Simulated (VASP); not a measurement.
## ZnPt: interstitial B from one void to a neighbouring one

How hard is this move in ZnPt: interstitial B from one void to a neighbouring one? Both ends are relaxed first, then a band of images between them. The start is a cell from a database of measured crystal structures.

Calculated with VASP 6.6.1; PBEsol; plane waves and PAW (Pt, Zn), in the first sound run; inputs show where later runs differ.

### Step 1. The host crystal

Symmetry: P4/mmm, No. 123, tetragonal system. Conventional cell: a = 2.864 Å, b = 2.864 Å, c = 3.510 Å, α = 90.00°, β = 90.00°, γ = 90.00°. Nearest to Pt lie 8 Zn at 2.68 Å and 4 Pt at 2.86 Å. Zn has 8 Pt at 2.68 Å and 4 Zn at 2.86 Å nearest. Farther neighbours are not listed.

### Step 2. Relax the host

The later steps need the crystal at this functional's own lattice; a raised cutoff keeps the stress reliable while the cell changes.

Contents of INCAR:

```
SYSTEM = ZnPt
PREC = Accurate
ENCUT = 360
EDIFF = 1E-06
NELM = 120
ISMEAR = 1
SIGMA = 0.15
LREAL = .FALSE.
ALGO = Normal
GGA = PS
NBANDS = 17
LORBIT = 11
LWAVE = .FALSE.
LCHARG = .FALSE.
KPAR = 3
IBRION = 2
NSW = 40
ISIF = 3
EDIFFG = -0.02
POTIM = 0.4
```

Contents of POSCAR:

```
ZnPt
1.0
    2.8640000000      0.0000000000      0.0000000000
    0.0000000000      2.8640000000      0.0000000000
    0.0000000000      0.0000000000      3.5100000000
Pt Zn
1 1
Direct
    0.0000000000      0.0000000000      0.0000000000
    0.5000000000      0.5000000000      0.5000000000
```

Contents of KPOINTS:

```
Automatic mesh
0
Gamma
11 11 9
0 0 0
```

Potentials, in the order of the species: Pt and Zn (PBE family, release 64).

The run is started by

```sh
$ mpirun -np 3 vasp_std
```

What it wrote:

```text
[banner, memory and clock lines left out]
running    3 mpi-ranks, on    1 nodes
 distrk:  each k-point on    1 cores,    3 groups
 distr:  one band on    1 cores,    1 groups

 POSCAR found type information on POSCAR PtZn
 POSCAR found :  2 types and       2 ions
|                                                                             |
|               ----> ADVICE to this user running VASP <----                  |
|                                                                             |
|     You enforced a specific xc type in the INCAR file but a different       |
|     [... a line on the potential file left out ...]
|     I HOPE YOU KNOW WHAT YOU ARE DOING!                                     |
|                                                                             |

 LDA part: xc-table for (Slater+PW92), standard interpolation
 POSCAR, INCAR and KPOINTS ok, starting setup
 FFT: planning ... GRIDC
 FFT: planning ... GRID_SOFT
 FFT: planning ... GRID
 WAVECAR not read
 entering main loop
       N       E                     dE             d eps       ncg     rms          rms(c)
DAV:   1     0.894930471713E+02    0.89493E+02   -0.89026E+03  3810   0.134E+03
DAV:   2    -0.689347554707E+01   -0.96387E+02   -0.91719E+02  3697   0.252E+02
DAV:   3    -0.101098787046E+02   -0.32164E+01   -0.31986E+01  4148   0.529E+01
DAV:   4    -0.101351825900E+02   -0.25304E-01   -0.25299E-01  4068   0.404E+00
DAV:   5    -0.101355255541E+02   -0.34296E-03   -0.34296E-03  4117   0.507E-01    0.101E+01
DAV:   6    -0.970708546168E+01    0.42844E+00   -0.11645E+00  3952   0.196E+01    0.525E+00
DAV:   7    -0.966793351766E+01    0.39152E-01   -0.46901E-02  5089   0.348E+00    0.242E+00
DAV:   8    -0.965763395666E+01    0.10300E-01   -0.15472E-02  4171   0.142E+00    0.234E-01
DAV:   9    -0.965734870303E+01    0.28525E-03   -0.88821E-04  4499   0.832E-01    0.913E-02
DAV:  10    -0.965732291095E+01    0.25792E-04   -0.16243E-04  3927   0.103E-01    0.208E-02
DAV:  11    -0.965732260987E+01    0.30107E-06   -0.81352E-06  4076   0.333E-02
   1 F= -.96573226E+01 E0= -.96568781E+01  d E =-.965732E+01
 curvature:   0.00 expect dE= 0.000E+00 dE for cont linesearch  0.000E+00
 trial: gam= 0.00000 g(F)=  0.000E+00 g(S)=  0.718E-01 ort = 0.000E+00 (trialstep = 0.100E+01)
 search vector abs. value=  0.718E-01
 bond charge predicted
       N       E                     dE             d eps       ncg     rms          rms(c)
DAV:   1    -0.108439706990E+02   -0.11866E+01   -0.14318E+01  3825   0.661E+01    0.806E+00
DAV:   2    -0.973901564202E+01    0.11050E+01   -0.29892E+00  4110   0.491E+01    0.219E+00
DAV:   3    -0.968101976022E+01    0.57996E-01   -0.16612E-01  3822   0.578E+00    0.122E+00
DAV:   4    -0.966652362428E+01    0.14496E-01   -0.92371E-03  5207   0.314E+00    0.792E-01
DAV:   5    -0.965479400655E+01    0.11730E-01   -0.65727E-03  4707   0.192E+00    0.546E-02
DAV:   6    -0.965486154189E+01   -0.67535E-04   -0.11552E-03  3723   0.350E-01    0.370E-02
DAV:   7    -0.965486423747E+01   -0.26956E-05   -0.23251E-05  5206   0.135E-01    0.497E-03
DAV:   8    -0.965486414266E+01    0.94811E-07   -0.43484E-06  3716   0.257E-02
   2 F= -.96548641E+01 E0= -.96546542E+01  d E =0.245847E-02
 trial-energy change:    0.002458  1 .order    0.004342   -0.071817    0.080501
 step:   0.4900(harm=  0.4715)  dis= 0.00000  next Energy=    -9.675141 (dE=-0.178E-01)
 bond charge predicted
       N       E                     dE             d eps       ncg     rms          rms(c)
DAV:   1    -0.997925081364E+01   -0.32439E+00   -0.37702E+00  3777   0.372E+01    0.373E+00
DAV:   2    -0.969876265415E+01    0.28049E+00   -0.80162E-01  4158   0.168E+01    0.138E+00
DAV:   3    -0.968233260933E+01    0.16430E-01   -0.12337E-02  5203   0.318E+00    0.753E-01
DAV:   4    -0.967570567677E+01    0.66269E-02   -0.47911E-03  4036   0.709E-01    0.173E-01
DAV:   5    -0.967529596521E+01    0.40971E-03   -0.36718E-04  5688   0.622E-01    0.239E-02
DAV:   6    -0.967530311500E+01   -0.71498E-05   -0.73237E-05  5067   0.102E-01    0.127E-02
DAV:   7    -0.967530453873E+01   -0.14237E-05   -0.35307E-06  3169   0.178E-02    0.419E-03
DAV:   8    -0.967530497439E+01   -0.43566E-06   -0.23967E-07  1846   0.126E-02
   3 F= -.96753050E+01 E0= -.96749436E+01  d E =-.179824E-01
 curvature:  -0.24 expect dE=-0.711E-05 dE for cont linesearch -0.280E-05
 trial: gam=-0.01245 g(F)=  0.232E-65 g(S)=  0.302E-04 ort = 0.924E-03 (trialstep = 0.898E+00)
 search vector abs. value=  0.183E-04
 reached required accuracy - stopping structural energy minimisation
```

Run time: 17 s. Hardware: 3 MPI ranks of Intel Xeon Platinum 8259CL at 2.50GHz (Skylake/Cascade Lake), shared host; peak memory 0.45 GiB; 48 s of CPU time.

Lines that name or quote the potential files are left out of all logs, and their timing lines are given in words.

OUTCAR, selected parts (step 2):

```text
ion  position               nearest neighbor table
   1  0.000  0.000  0.000-   2 2.68   2 2.68   2 2.68   2 2.68   2 2.68   2 2.68   2 2.68   2 2.68

  LATTYP: Found a simple tetragonal cell.
 ALAT       =     2.8640000000
 C/A-ratio  =     1.2255586592

 Subroutine GETGRP returns: Found 16 space group operations
 (whereof 16 operations were pure point group operations)

The static configuration has the point symmetry D_4h.

 Found    105 irreducible k-points:

   k-points           NKPTS =    105   k-points in BZ     NKDIM =    105   number of bands    NBANDS=     17

   dimension x,y,z NGX =    18 NGY =   18 NGZ =   24
   dimension x,y,z NGXF=    36 NGYF=   36 NGZF=   48

   ENCUT  =  360.0 eV  26.46 Ry    5.14 a.u.   4.43  4.43  5.43*2*pi/ulx,y,z

   NELECT =      22.0000    total number of electrons

 k-points in reciprocal lattice and weights: Automatic mesh
   0.00000000  0.00000000  0.00000000       0.001
   0.09090909  0.00000000  0.00000000       0.004
   0.18181818  0.00000000  0.00000000       0.004
   0.27272727  0.00000000  0.00000000       0.004
   0.36363636  0.00000000  0.00000000       0.004
   0.45454545  0.00000000  0.00000000       0.004
   0.09090909  0.09090909  0.00000000       0.004
   0.18181818  0.09090909  0.00000000       0.007
   0.27272727  0.09090909  0.00000000       0.007
[...]
0.45454545  0.36363636  0.44444444       0.015
   0.45454545  0.45454545  0.44444444       0.007

 average (electrostatic) potential at core
       1 -66.1299       2 -31.4566

 E-fermi :   7.5561

 k-point     1 :       0.0000    0.0000    0.0000
  band No.  band energies     occupation
    ...
      7       2.8832      2.00000
      8       3.5586      2.00000
      9       6.1009      2.00000
     10       6.1009      2.00000
     11       6.6956      2.00000
     12      10.0382     -0.00000
     13      16.1058      0.00000
     14      16.1058      0.00000
     15      16.8412      0.00000
     16      23.0340      0.00000
    ...

 k-point     2 :       0.0909    0.0000    0.0000
  band No.  band energies     occupation
    ...
      7       2.9570      2.00000
      8       3.5938      2.00000
      9       5.6926      2.00000
     10       6.0921      2.00000
     11       6.5166      2.00000
     12      10.6099      0.00000
     13      14.6887      0.00000
     14      16.4521      0.00000
     15      17.1821      0.00000
     16      22.9289      0.00000
    ...

 k-point     3 :       0.1818    0.0000    0.0000
  band No.  band energies     occupation
    ...
      7       3.0879      2.00000
      8       3.7612      2.00000
      9       4.8867      2.00000
     10       6.0684      2.00000
     11       6.0777      2.00000
     12      11.9125      0.00000
     13      12.5035      0.00000
     14      17.2475      0.00000
     15      17.4007      0.00000
     16      22.1747      0.00000
    ...

  Total       -0.0018860     -0.0018860     -0.0394655      0.0000000      0.0000000      0.0000000
  in kB       -0.1083440     -0.1083440     -2.2670977      0.0000000      0.0000000      0.0000000
  external PRESSURE =      -0.8279286 kB  Pullay stress =       0.0000000 kB

  energy-cutoff  :      360.00
  volume of cell :       27.89
      direct lattice vectors                 reciprocal lattice vectors
     2.833743174  0.000000000  0.000000000     0.352890131  0.000000000  0.000000000
     0.000000000  2.833743174  0.000000000     0.000000000  0.352890131 -0.000000000
     0.000000000  0.000000000  3.473258328     0.000000000  0.000000000  0.287914087

 POSITION                                       TOTAL-FORCE (eV/Angst)
 -----------------------------------------------------------------------------------
      0.00000      0.00000      0.00000         0.000000     -0.000000      0.000000
      1.41687      1.41687      1.73663         0.000000      0.000000      0.000000
 -----------------------------------------------------------------------------------
    total drift:                                0.000000     -0.000000      0.000000

  FREE ENERGIE OF THE ION-ELECTRON SYSTEM (eV)
  ---------------------------------------------------
  free  energy   TOTEN  =        -9.6753049744 eV

  energy  without entropy=       -9.6742207402  energy(sigma->0) =       -9.67494356

 reached required accuracy - stopping structural energy minimisation

 total charge
# of ion       s       p       d       tot
------------------------------------------
    1        0.647   0.565   8.168   9.381
    2        0.554   0.532   9.787  10.873
--------------------------------------------------
tot          1.202   1.097  17.955  20.254

[... 3 further parts left out ...]
```

The PAW data sets were made with PBE, which is usual practice but a small mismatch for other functionals. The run keeps the 16 symmetry operations of its start, so it cannot find a distortion of lower symmetry.

Relaxation path:

```tsv
step	energy less that of the first step (eV)	largest force (eV/Å)	pressure (GPa)	volume (Å³)
1	0.0000	0.0000	-6.20	28.79
2	0.0025	0.0000	7.41	26.97
3	-0.0180	0.0000	-0.08	27.89
```

```tsv
conventional cell, symmetrised	before	after	change
a (Å)	2.864	2.834	-1.1 %
b (Å)	2.864	2.834	-1.1 %
c (Å)	3.510	3.473	-1.0 %
volume (Å³/atom)	14.40	13.95	-3.1 %
```

The relaxed structure:

```xyz
2
Lattice="2.8337 0.0000 0.0000 0.0000 2.8337 0.0000 0.0000 0.0000 3.4733" Properties=species:S:1:pos:R:3 pbc="T T T"
Pt    0.0000    0.0000    0.0000
Zn    1.4169    1.4169    1.7366
```

This step gave:

```yaml
electronic_cycles: 27
electrons: 22
free_energy_toten: -9.675 eV
energy_at_zero_smearing: -9.675 eV
fermi_energy: 7.556 eV
metallic: yes
```

The run ended after 3 ionic steps, 0.018 eV below its first step, once forces and stress met EDIFFG = -0.02.

(Continued in part 2 of 4.)

[Lines on the potential files, build, host, timing and source positions are cut from VASP's logs without a mark.]

[Logs are printed without paths, hosts, clocks, repeated set-up lines and the standing remarks that a program may print on its own settings, such as how far it seeks lower states.]

[Hosts, paths, dates, database ids (printed as entryN), source tags and the programs' standing remarks are cut or masked in the printed files.]

[Runs that stopped without an error message from VASP are left out.]
